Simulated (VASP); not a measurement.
# Fe2Si (I4/mmm) in VASP: single point with PBEsol

Aim: the single point of Fe2Si with PBEsol.

Program: VASP 6.6.1. These are calculated values, not measurements. Logs are shortened: lines on timing, memory, paths and dates and some standing lists are left out, and cuts for length are marked.

## Step 1: The cell of the first run

It takes space group I4/mmm (No. 139, tetragonal). Conventional cell: a = 2.695 Å, b = 2.695 Å, c = 8.905 Å, α = 90.00°, β = 90.00°, γ = 90.00°. Within 3.1 Å of Fe (site symmetry 4mm) lie 5 Si at 2.38 to 3.02 Å and 9 Fe at 2.49 to 2.86 Å. Si (site symmetry 4/mmm) has 10 Fe at 2.38 to 3.02 Å and 4 Si at 2.69 Å within 3.1 Å.

## Step 2: Single point, PBEsol, collinear spin, antiferromagnetic start

INCAR

```
PREC = Accurate ; ENCUT = 520
EDIFF = 1E-6 ; ISMEAR = -1
SIGMA = 0.05 ; LREAL = F
LASPH = T ; NELM = 150
ALGO = Normal ; ISIF = 2
LWAVE = F ; LCHARG = F
ISPIN = 2 ; MAGMOM = 2.8 -2.8 -2.8 2.8 0 0
LORBIT = 11 ; LMAXMIX = 4
GGA = PS ; NBANDS = 33
KPAR = 8
```

KPOINTS

```
regular mesh
0
Gamma
  20 10 20
```

POSCAR

```
Fe2Si
1.0
   -1.3474840000      1.3474840000      4.4525680000
    2.6949680000     -2.6949680000      8.9051360000
    1.3474840000      1.3474840000     -4.4525680000
Fe Si
4 2
Direct
    0.3396320000      0.1698160000      0.0000000000
    0.3396320000      0.6698160000      0.0000000000
    0.6603680000      0.3301840000      0.0000000000
    0.6603680000      0.8301840000      0.0000000000
    0.0000000000      0.0000000000      0.0000000000
    0.0000000000      0.5000000000      0.0000000000
```

Potentials or basis: VASP PAW PBE potentials, release 64 (Fe, Si).

Run with:

```sh
cat potpaw_PBE.64/Fe/POTCAR potpaw_PBE.64/Si/POTCAR > POTCAR
mpirun -np 8 vasp_std > vasp.out
```

OUTCAR:

```text
PREC = Accurate
   ENCUT = 520
   EDIFF = 1E-6
   ISMEAR = -1
   LREAL = F
   LASPH = T
   NELM = 150
   ISIF = 2
   ISPIN = 2
   LORBIT = 11
   GGA = PS

 ion  position               nearest neighbor table
   1  0.340  0.170  0.000-   5 2.38   5 2.38   6 2.38   6 2.38   4 2.49   3 2.49   4 2.49   3 2.49
                             2 2.69   2 2.69   3 2.86   5 3.02
   2  0.340  0.670  0.000-   6 2.38   6 2.38   5 2.38   5 2.38   3 2.49   4 2.49   3 2.49   4 2.49
                             1 2.69   1 2.69   4 2.86   6 3.02
   3  0.660  0.330  0.000-   6 2.38   6 2.38   5 2.38   5 2.38   2 2.49   2 2.49   1 2.49   1 2.49
                             4 2.69   4 2.69   1 2.86   6 3.02
   4  0.660  0.830  0.000-   5 2.38   5 2.38   6 2.38   6 2.38   1 2.49   1 2.49   2 2.49   2 2.49
                             3 2.69   3 2.69   2 2.86   5 3.02
   5  0.000  0.000  0.000-   4 2.38   1 2.38   4 2.38   1 2.38   3 2.38   2 2.38   3 2.38   2 2.38
                             6 2.69   6 2.69   1 3.02   4 3.02
   6  0.000  0.500  0.000-   3 2.38   2 2.38   3 2.38   2 2.38   4 2.38   1 2.38   4 2.38   1 2.38
                             5 2.69   5 2.69   3 3.02   2 3.02

  LATTYP: Found a base centered monoclinic cell.
 ALAT       =     9.3039937500
 B/A-ratio  =     0.2896571163
 C/A-ratio  =     0.5793142327
 COS(beta)  =    -0.2896571163

  Lattice vectors:

 A1 = (  -1.3474840000,   1.3474840000,   4.4525680000)
 A2 = (  -1.3474840000,  -1.3474840000,   4.4525680000)
 A3 = (   5.3899360000,   0.0000000000,   0.0000000000)

Analysis of symmetry for initial positions (statically):
=====================================================================
 Subroutine PRICEL returns following result:

  LATTYP: Found a body centered tetragonal cell.
 ALAT       =     2.6949680000
 C/A-ratio  =     3.3043568606
[... 12 lines left out ...]
 Subroutine GETGRP returns: Found  4 space group operations
 (whereof  4 operations were pure point group operations)
 out of a pool of  4 trial point group operations.

The static configuration has the point symmetry C_2h.

Analysis of symmetry for dynamics (positions and initial velocities):
=====================================================================
 Subroutine PRICEL returns following result:

  LATTYP: Found a body centered tetragonal cell.
 ALAT       =     2.6949680000
 C/A-ratio  =     3.3043568606
[... 12 lines left out ...]
 Subroutine GETGRP returns: Found  4 space group operations
 (whereof  4 operations were pure point group operations)
 out of a pool of  4 trial point group operations.

The dynamic configuration has the point symmetry C_2h.

Analysis of structural, dynamic, and magnetic symmetry:
=====================================================================
 Subroutine PRICEL returns following result:

  LATTYP: Found a body centered tetragonal cell.
 ALAT       =     2.6949680000
 C/A-ratio  =     3.3043568606
[... 12 lines left out ...]
 Subroutine GETGRP returns: Found  4 space group operations
 (whereof  4 operations were pure point group operations)
 out of a pool of  4 trial point group operations.

The overall configuration has the point symmetry C_2h.

 Subroutine INISYM returns: Found  4 space group operations
 (whereof  4 operations are pure point group operations),
 and found     2 'primitive' translations

----------------------------------------------------------------------------------------

                                     Primitive cell

  volume of cell :      32.3383

  direct lattice vectors                    reciprocal lattice vectors
    -1.347484000  1.347484000  4.452568000     0.000000000  0.371061920  0.112294748
     1.347484000 -1.347484000  4.452568000     0.371061920  0.000000000  0.112294748
     1.347484000  1.347484000 -4.452568000     0.371061920  0.371061920  0.000000000

  length of vectors
     4.843220835  4.843220835  4.843220835     0.387681646  0.387681646  0.524760800

  position of ions in fractional coordinates (direct lattice)
     0.339632000  0.339632000  0.000000000
     0.660368000  0.660368000  0.000000000
     0.000000000  0.000000000  0.000000000

  ion indices of the primitive-cell ions
   primitive index   ion index
                 1           1
                 2           3
                 3           5

----------------------------------------------------------------------------------------

[... 73 lines left out ...]
   dimension x,y,z NGX =    36 NGY =   72 NGZ =   36
   dimension x,y,z NGXF=    72 NGYF=  144 NGZF=   72
   ions per type =               4   2
   NGX,Y,Z   is equivalent  to a cutoff of  12.36, 12.36, 12.36 a.u.
   NGXF,Y,Z  is equivalent  to a cutoff of  24.71, 24.71, 24.71 a.u.
 SYSTEM =  unknown system
   PREC   = accura    normal or accurate (medium, high low for compatibility)
   ISTART =      0    job   : 0-new  1-cont  2-samecut
   ICHARG =      2    charge: 1-file 2-atom 10-const
   ISPIN  =      2    spin polarized calculation?
   LNONCOLLINEAR =      F non collinear calculations
   LSORBIT =      F    spin-orbit coupling
   LASPH  =      T    aspherical Exc in radial PAW
   ENCUT  =  520.0 eV  38.22 Ry    6.18 a.u.   9.01 18.01  9.01*2*pi/ulx,y,z
   NELM   =    150;   NELMIN=  2; NELMDL= -5     # of ELM steps
   EDIFF  = 0.1E-05   stopping-criterion for ELM
   LREAL  =      F    real-space projection
   EDIFFG = 0.1E-04   stopping-criterion for IOM
   NSW    =      0    number of steps for IOM
   IBRION =     -1    ionic relax: 0-MD 1-quasi-New 2-CG
   NFREE  =      0    steps in history (QN), initial steepest desc. (CG)
   ISIF   =      2    stress and relaxation
   ISYM   =      2    0-nonsym 1-usesym 2-fastsym
   POTIM  = 0.5000    time-step for ionic-motion
   TEBEG  =    0.0;   TEEND  =   0.0 temperature during run
   PSTRESS=    0.0 pullay stress
   NELECT =      40.0000    total number of electrons
   NUPDOWN=      -1.0000    fix difference up-down
   EMIN   =  10.00;   EMAX   =-10.00  energy-range for DOS
   EFERMI =   0.00;   METHOD = LEGACY
   ISMEAR =    -1;   SIGMA  =   0.05  broadening in eV -4-tet -1-fermi 0-gaus
   EFERMI_NEDOS =   21; number of points for ismear=-14 and -15
   IALGO  =     38    algorithm
   IMIX   =      4    mixing-type and parameters
     AMIX     =   0.40;   BMIX     =  1.00
     AMIX_MAG =   1.60;   BMIX_MAG =  1.00
  volume/ion in A,a.u.               =      10.78        72.74
  Fermi-wavevector in a.u.,A,eV,Ry     =   1.394801  2.635792 26.469722  1.945470
  Thomas-Fermi vector in A             =   2.518315
   LORBIT       =     11    0 simple, 1 ext, 2 COOP (PROOUT), +10 PAW based schemes
   GGA     = PS    functional components
   LHFCALC =     F    Hartree Fock is set to
   AEXX    =    0.0000 exact exchange contribution
   IVDW    =     0    specifies the selected vdW correction
   LEPSILON=     F    determine dielectric tensor
   LRPA    =     F    only Hartree local field effects (RPA)
 spin polarized calculation
  energy-cutoff  :      520.00
  volume of cell :       64.68
 maximum number of plane-waves:      1767
   NGX = 17   NGY = 35   NGZ = 17

 number of electron      40.0000006 magnetization       0.0000000

 number of electron      40.0000006 magnetization      -0.0000000

 Free energy of the ion-electron system (eV)
  ---------------------------------------------------
  ext. energy  EPLUGINS =         0.00000000
  ---------------------------------------------------
  free energy    TOTEN  =       -49.00451677 eV

  energy without entropy =      -48.92808814  energy(sigma->0) =      -48.96630245

 E-fermi :   8.9098     XC(G=0): -13.2097

 val. band max:        8.9097479768   @ k =  -0.3000   0.3000   0.2500
 cond. band min:       8.9098771119   @ k =   0.4000  -0.4000   0.4000
 fundamental gap:      0.0001291351
 Fermi energy:         8.9097597244

 spin component 1

 k-point     1 :       0.0000    0.0000    0.0000
  band No.  band energies     occupation
      1      -4.0333      1.00000
      2      -0.0246      1.00000
      3       1.5039      1.00000
      4       2.7928      1.00000
      5       4.7902      1.00000
      6       4.8971      1.00000
[... 829 lines left out ...]
     31      15.4224      0.00000
     32      16.4638      0.00000

 [... further k-points ...]

 [bands above 32 left out]

 Fermi energy:         8.9097597244

 spin component 2

 k-point     1 :       0.0000    0.0000    0.0000
  band No.  band energies     occupation
      1      -4.0333      1.00000
      2      -0.0246      1.00000
      3       1.5039      1.00000
      4       2.7928      1.00000
      5       4.7902      1.00000
      6       4.8971      1.00000
[... 829 lines left out ...]
     31      15.4224      0.00000
     32      16.4638      0.00000

 [... further k-points ...]

 [bands above 32 left out]

------------------------ aborting loop because EDIFF is reached ----------------------------------------

  FORCE on cell =-STRESS in cart. coord.  units (eV):
  Direction    XX          YY          ZZ          XY          YZ          ZX
  --------------------------------------------------------------------------------------
  -------------------------------------------------------------------------------------
  Total       -3.1070920     -3.1842283     -4.3580081      0.0000000      0.0000000     -0.1749502
  in kB      -76.9691884    -78.8800182   -107.9570059      0.0000000      0.0000000     -4.3338836
  external PRESSURE =     -87.9354041 kB  Pullay stress =       0.0000000 kB

 VOLUME and BASIS-vectors are now :
 -----------------------------------------------------------------------------
  energy-cutoff  :      520.00
  volume of cell :       64.68
      direct lattice vectors                 reciprocal lattice vectors
    -1.347484000  1.347484000  4.452568000     0.000000000  0.371061920  0.112294748
     2.694968000 -2.694968000  8.905136000     0.185530960  0.000000000  0.056147374
     1.347484000  1.347484000 -4.452568000     0.371061920  0.371061920  0.000000000

 POSITION                                       TOTAL-FORCE (eV/Angst)
 -----------------------------------------------------------------------------------
     -0.00000      0.00000      3.02447         0.019014      0.000000      0.234456
      1.34748     -1.34748      7.47704         0.019014     -0.000000      0.234456
      0.00000     -0.00000      5.88067        -0.019014     -0.000000     -0.234456
      1.34748     -1.34748     10.33323        -0.019014      0.000000     -0.234456
      0.00000      0.00000      0.00000        -0.000000      0.000000     -0.000000
      1.34748     -1.34748      4.45257        -0.000000      0.000000     -0.000000
 -----------------------------------------------------------------------------------
    total drift:                               -0.000000     -0.000000      0.000000

  FREE ENERGIE OF THE ION-ELECTRON SYSTEM (eV)
  ---------------------------------------------------
  free  energy   TOTEN  =       -49.0045167659 eV

  energy  without entropy=      -48.9280881429  energy(sigma->0) =      -48.96630245

 total charge

# of ion       s       p       d       tot
------------------------------------------
    1        0.461   0.587   6.452   7.500
    2        0.461   0.587   6.452   7.500
    3        0.461   0.587   6.452   7.500
    4        0.461   0.587   6.452   7.500
    5        0.716   0.917   0.000   1.633
    6        0.716   0.917   0.000   1.633
--------------------------------------------------
tot          3.277   4.182  25.807  33.267

 magnetization (x)

# of ion       s       p       d       tot
------------------------------------------
    1        0.004   0.008   0.956   0.968
    2       -0.004  -0.008  -0.956  -0.968
    3       -0.004  -0.008  -0.956  -0.968
    4        0.004   0.008   0.956   0.968
    5        0.003  -0.004   0.000  -0.001
    6       -0.003   0.004   0.000   0.001
--------------------------------------------------
tot          0.000   0.000   0.000   0.000
```

It took 21 min on 8 MPI ranks of AMD EPYC 9R45 (Zen 5), shared host; peak memory 2.7 GiB.

Results:

```
Free energy                                           : -49.0045 eV
Pressure                                              : -8.8 GPa
Largest force                                         : 0.235 eV/Å
Band gap on the k mesh                                : zero (filled and empty bands overlap)
Net moment                                            : 0.00 μB per cell
Site moments                                          : Fe +0.97, -0.97; Si -0.00, +0.00 μB
Valence electrons inside the program's atomic spheres : Fe 7.50; Si 1.63
```

Forces on the atoms (eV/Å):
```
Fe   0.019  0.000  0.234
Fe   0.019  0.000  0.234
Fe  -0.019  0.000 -0.234
Fe  -0.019  0.000 -0.234
Si   0.000  0.000  0.000
Si   0.000  0.000  0.000
```

Levels at points of the mesh, in eV from the Fermi level:
Spin up:
| k point | band 18 | band 19 | band 20 | band 21 | band 22 | band 23 |
| --- | --- | --- | --- | --- | --- | --- |
| (0.00, 0.00, 0.00) | -0.87 | -0.62 | -0.13 | -0.02 | 0.03 | 0.30 |
| (0.50, 0.00, 0.00) | -0.24 | 0.00 | 0.12 | 0.21 | 0.45 | 0.84 |
| (0.00, 0.50, 0.00) | -0.86 | -0.39 | -0.28 | -0.10 | 0.09 | 0.46 |
| (0.50, 0.50, 0.00) | -0.91 | -0.01 | 0.03 | 0.69 | 0.81 | 1.06 |
| (0.50, 0.00, 0.50) | -0.51 | -0.03 | 0.09 | 0.17 | 0.18 | 0.46 |
| (0.50, 0.50, 0.50) | -0.78 | -0.71 | -0.17 | -0.11 | 0.33 | 0.33 |
Spin down:
```csv
k point,band 16,band 17,band 18,band 19,band 20,band 21,band 22,band 23,band 24,band 25
"(0.00, 0.00, 0.00)",-1.21,-1.03,-0.87,-0.62,-0.13,-0.02,0.03,0.30,0.50,0.69
"(0.50, 0.00, 0.00)",-1.51,-1.10,-0.24,0.00,0.12,0.21,0.45,0.84,1.24,1.88
"(0.00, 0.50, 0.00)",-1.23,-1.17,-0.86,-0.39,-0.28,-0.10,0.09,0.46,0.79,1.49
"(0.50, 0.50, 0.00)",-1.47,-1.06,-0.91,-0.01,0.03,0.69,0.81,1.06,1.33,1.63
"(0.50, 0.00, 0.50)",-1.45,-0.57,-0.51,-0.03,0.09,0.17,0.18,0.46,0.55,1.06
"(0.50, 0.50, 0.50)",-1.05,-0.94,-0.78,-0.71,-0.17,-0.11,0.33,0.33,0.44,1.97
```

Caveat: the PAW data sets were made with another functional, which shifts forces and pressure a little.
